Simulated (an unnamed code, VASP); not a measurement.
# CaF2 (Fluorite): VASP beside the unnamed code, part 2 of 2

Wanted: the spread between two codes on one cell, functional and k mesh. The cell is taken from a series of runs on this material, whose earlier steps may have relaxed, scaled, displaced or heated it; both programs get it as it stands.

VASP 6.6.1 and the unnamed code.

So far: The structure; VASP: zone-centre phonons, r2SCAN.

### 3. The unnamed code: zone-centre phonons, r2SCAN

Level of this step: the unnamed code beside VASP: Kohn-Sham DFT, plane waves, r2SCAN (unnamed code).

The unnamed code runs on its default PAW (the set named soft_2) files.

The same cell, functional, mesh and smearing now go to the unnamed code, which takes its cutoff from its data sets.

File input.yaml:

```yaml
crystal:
  lattice:
    - [0.0, 2.7256848952, 2.7256848952]
    - [2.7256848952, 0.0, 2.7256848952]
    - [2.7256848952, 2.7256848952, 0.0]
  atoms:
    - { symbol: Ca, position: [0.0, 0.0, 0.0] }
    - { symbol: F, position: [0.75, 0.75, 0.75] }
    - { symbol: F, position: [0.25, 0.25, 0.25] }
hamiltonian:
  xc: r2scan
  pseudopotentials: { kind: paw }
kpoints:
  mp_grid: { grid: [8, 8, 8] }
scf:
  occupations: { method: gaussian, width: 0.03 }
phonons:
  method: dfpt
  qpoints: [[0, 0, 0]]
```

Command:

```console
dft run input.yaml --threads 4 --pin off --max-ram 9216MiB --backend cpu --events-out ev --progress --plain --runs-dir out
```

Numbers of over 12 decimals in the logs are rounded to 6 here.

The log of the run:

```text
Engine: dft, x86_64-unknown-linux-gnu
Pseudopotentials: kind: paw
Pseudopotential: Ca, paw, valence charge 10, recommended cutoff 500 eV (meta_gga), Ca.paw
Pseudopotential: F, paw, valence charge 7, recommended cutoff 500 eV (meta_gga), F.paw
Functional definition: r2SCAN
  parameter k0 = 0.174
  parameter k1 = 0.065
  parameter a1 = 4.9479
  exchange = r2scan_x(k0 = k0, k1 = k1, a1 = a1)
  correlation = r2scan_c
Crystal: 3 atoms, lattice volume = 40.500 Å³
Basis set: ecut = 500 eV, 965 PW (Γ), exchange–correlation on 240×240×240 points (512 copies of the dense FFT grid, shifted against one another)
Bands: 16, of which v1, the nominal top of the filled ones, is band 12 counted from 1 (11 counted from 0)
Symmetry: 48 space group operations
k-points: 95 of 512 (irreducible under 4 space group operations, time reversal used)
Non-local potential: Ca, projectors of the file, l = 0: 3, l = 1: 2, l = 2: 2
Non-local potential: F, projectors of the file, l = 0: 2, l = 1: 2, l = 2: 1
PAW form: soft (Blöchl's): semilocal exchange-correlation on the pseudo side does not see the compensation charge
PAW frozen core: Ca, regenerated for the run's functional (the file was generated under x = pbe(κ = 0.804, μ = 0.219515), c = pbe(β = 0.066725))
PAW frozen core: F, regenerated for the run's functional (the file was generated under x = pbe(κ = 0.804, μ = 0.219515), c = pbe(β = 0.066725))
PAW one-centre angular grid: Ca, 302 points (default); XC on 160 Gauss nodes
PAW one-centre angular grid: F, 302 points (default); XC on 160 Gauss nodes
Initial density: superposition of atomic densities (neutral atoms: chi_scale 0, normalization atom), corrected by the library's trained network
Initial wavefunctions: pseudopotential atomic-orbital guess
Functional: x = r2scan, c = r2scan; τ floored in thin density (d = 2e-4 eV/Å³)
SCF iter   1: F=—  HF=-3448.049154 eV  |F-HF|=—  |Δ(HF+E_count)|=         —  Δρ=1.02e-2  dr2=4.01e-2  dr2_τ=6.99e-2  ethr=1.77e-3  ⟨swp⟩=6.9  Hψ=9530  notcnv=0
preconditioner: auto → none  [insulator: Δε(μ)=8.277 eV  Ē_g=19.809 eV  σ=0.030 eV  W_gap=1.00  n_scr=14 (ndim 8)  ℏωp=27.4 eV  f_vac=0.116  D(μ)=0.00/eV (n_scr^D=0)  ε∞_Penn≈2.9]
SCF iter   2: F=—  HF=-3448.120420 eV  |F-HF|=—  |Δ(HF+E_count)|=   7.13e-2  Δρ=6.28e-3  dr2=5.17e-3  dr2_τ=1.52e-3  ethr=1.67e-4  ⟨swp⟩=3.0  Hψ=3959  notcnv=0
SCF iter   3: F=—  HF=-3448.119199 eV  |F-HF|=—  |Δ(HF+E_count)|=   1.22e-3  Δρ=1.80e-3  dr2=5.01e-4  dr2_τ=1.08e-4  ethr=2.16e-5  ⟨swp⟩=2.0  Hψ=2901  notcnv=0
SCF iter   4: F=—  HF=-3448.119149 eV  |F-HF|=—  |Δ(HF+E_count)|=   5.05e-5  Δρ=4.01e-4  dr2=1.74e-5  dr2_τ=7.23e-6  ethr=2.09e-6  ⟨swp⟩=2.0  Hψ=2261  notcnv=0
SCF iter   5: F=—  HF=-3448.119156 eV  |F-HF|=—  |Δ(HF+E_count)|=   7.12e-6  Δρ=3.57e-5  dr2=1.43e-7  dr2_τ=4.65e-8  ethr=7.24e-8  ⟨swp⟩=2.0  Hψ=2569  notcnv=0
SCF iter   6: F=—  HF=-3448.119156 eV  |F-HF|=—  |Δ(HF+E_count)|=   1.80e-7  Δρ=1.95e-6  dr2=4.94e-10  dr2_τ=1.25e-10  ethr=5.94e-10  ⟨swp⟩=2.9  Hψ=2555  notcnv=0
SCF iter   7: F=-3448.119156 eV  HF=-3448.119156 eV  |F-HF|=1.46e-11  |Δ(HF+E_count)|=  2.97e-10  Δρ=1.88e-7  dr2=9.70e-12  dr2_τ=1.98e-12  ethr=1.00e-12  ⟨swp⟩=4.1  Hψ=7606  notcnv=0
SCF 1 converged in 7 iterations: F = -3448.119156 eV  dr2 = 9.70e-12
  greatest PAW one-centre occupation: 0.995 electrons in one spin orbital (limit 2), on the Ca atom at site 0 (counted from 0), in its partial waves of l = 0
DFPT response loops at Γ: preconditioner auto → none (the input reference at scf.mixing.eps_inf says where Resta's filter doesn't serve); β = 0.50; Broyden in place of MSR1
SCF converged after 7 iterations
Free energy (F): -3448.119156 eV
Harris-Foulkes:  -3448.119156 eV  (|F-HF|=1.46e-11)
Internal energy: -3448.119156 eV  (E = F + TS)
E sigma→0 (E₀):  -3448.119156 eV
Fermi energy:    6.797833 eV
--- Per-component energies (eV) ---
  E_band       = -207.966487
  E_kinetic    = 696.840946
  E_local      = -1785.694643  (includes V_loc(G=0)·N_el)
  E_nonlocal   = 208.375396
  E_hartree    = 636.584737
  E_xc         = -297.443332
  E_vxc        = -429.429989  (∫ρ·V_xc dr)
  E_paw        = -1269.925560  (= ΣΔE_a)
  E_vpaw       = -200.145862  (= ΣTr[D̂ρ^β])
  E_aug_tail   = 0.002235  (compensation charges beyond the density's cutoff)
  E_vtau       = 28.915837  (kinetic-family band-sum trace: ∫τ·v_τ [+ j·A + Jᵃ·Aᵃ] dr)
  E_ewald      = -1636.575485
  E_core_change = -0.283448  (= ΣΔE_core)
  E_smearing   = -0.000000  (= −TS)
  E_closure    = 0.000000  (closes the sum)
  Σ components = -3448.119156   (vs F -3448.119156, Δ=0.00e0)
--- Band table (eV; the first three rows and the last of 95) ---
  k-point 0: bands = [... 8 lower, 0.6887, 2.5423, 2.5423, 2.5423, 10.7936, 12.8175, 12.8175, 15.0137]
  k-point 1: bands = [... 8 lower, 0.8153, 2.3673, 2.4716, 2.4716, 11.1893, 12.8461, 12.8461, 14.8606]
  k-point 2: bands = [... 8 lower, 1.1150, 1.9963, 2.2905, 2.2905, 12.0901, 12.9151, 12.9151, 14.6063]
  k-point 94: bands = [... 8 lower, 1.7555, 1.7555, 2.5335, 2.7079, 11.9037, 13.3874, 13.6989, 13.6989]
--- Phonons (Γ-DFPT): 2 representative perturbations + reference, on 95 of 512 k-points (Σ response iterations 12) ---
  k mesh reduced under 4 symmetry operations, with k and −k counted as one. Each operation leaves every solved perturbation unchanged. A smaller set is not considered because the functional reads the kinetic-energy density
  ASR residual: 1.753e-4 → 0.000e0 eV/Å²; symmetrization residual: 3.212e-6 eV/Å²
  ASR residual per site (eV/Å²): 1.64e-4 1.75e-4 1.75e-4
  Γ frequencies (cm⁻¹): 0.00 0.00 0.00 257.59 257.59 257.59 324.45 324.45 324.45
  non-analytic LO–TO correction: not included (Born effective charges unavailable; polar crystals: no LO–TO splitting at Γ)
--- Phonons (arbitrary-q DFPT): 1 explicit q-point ---
  q = [0, 0, 0] (of the zone-centre solve; hermiticity 1.32e-6, symmetrization 1.97e-11): -0.00 -0.00 0.00 257.59 257.59 257.59 324.45 324.45 324.45
  sum rule: each row above includes the acoustic sum rule's correction from the zone centre's row sums; it moved no ω² by more than (1.58 cm⁻¹)²
```

It took 17 s on 4 threads of Intel Xeon Platinum 8375C at 2.90GHz (Ice Lake), shared host; peak memory 3.2 GiB.

### 4. Side by side

Known differences besides the potentials themselves: VASP keeps PBE cores, the unnamed code makes them for the functional; the cutoff is 500 eV in the unnamed code and 790 eV in VASP; VASP uses finite displacements, the unnamed code perturbation theory. Total energies have different zeros and are not compared.

Compared:

| quantity | unnamed code | VASP | difference |
| --- | --- | --- | --- |
| optical mode 1 to 3 (cm⁻¹) | 257.6 | 254.7 | +1.12 % |
| optical mode 4 to 6 (cm⁻¹) | 324.4 | 324.3 | +0.04 % |

Modes are paired by rising frequency and degeneracy, not by their patterns, so a pair may still set unlike modes beside each other.

### 5. Further runs

Further runs change the set-up of one program: the unnamed code's method, potentials or start, or VASP's data sets, cutoff or form of LDA. The table gives the unnamed code less VASP for each quantity, since a change that brings one quantity closer may part another.

| run | optical mode 1 to 3 (%) | optical mode 4 to 6 (%) |
| --- | --- | --- |
| as above | 1.1 | 0.042 |
| VASP with the data sets Ca_sv and F_h and a cutoff of 1240 eV | -4.7 | -1.6 |

### 6. Summary of results

* r.m.s. difference of the optical zone-centre modes, each program's sorted by frequency (zone-centre phonons, r2SCAN): 2.0 cm⁻¹
* difference in optical mode 1 to 3 (zone-centre phonons, r2SCAN): +1.1 %

The r.m.s. difference of the optical zone-centre modes, each program's sorted by frequency is 2.0 cm⁻¹ (zone-centre phonons, r2SCAN). Among the rows given in per cent, the largest difference of the zone-centre phonons, r2SCAN pair is in optical mode 1 to 3, +1.1 %. Zone-centre phonons, r2SCAN, VASP with the data sets Ca_sv and F_h and a cutoff of 1240 eV: the difference in optical mode 1 to 3 goes from 1.1 to -4.7 %; the difference in optical mode 4 to 6 goes from 0.042 to -1.6 %. Such differences can come from data sets, numerical settings and the points named under the comparisons, not from the functional's error against experiment.

[Lines on the potential files, build, host, timing and source positions are cut from VASP's logs without a mark.]

[Logs are printed without paths, hosts, clocks, repeated set-up lines and the standing remarks that a program may print on its own settings, such as how far it seeks lower states.]

[Hosts, paths, dates, database ids (printed as entryN), source tags and the programs' standing remarks are cut or masked in the printed files.]
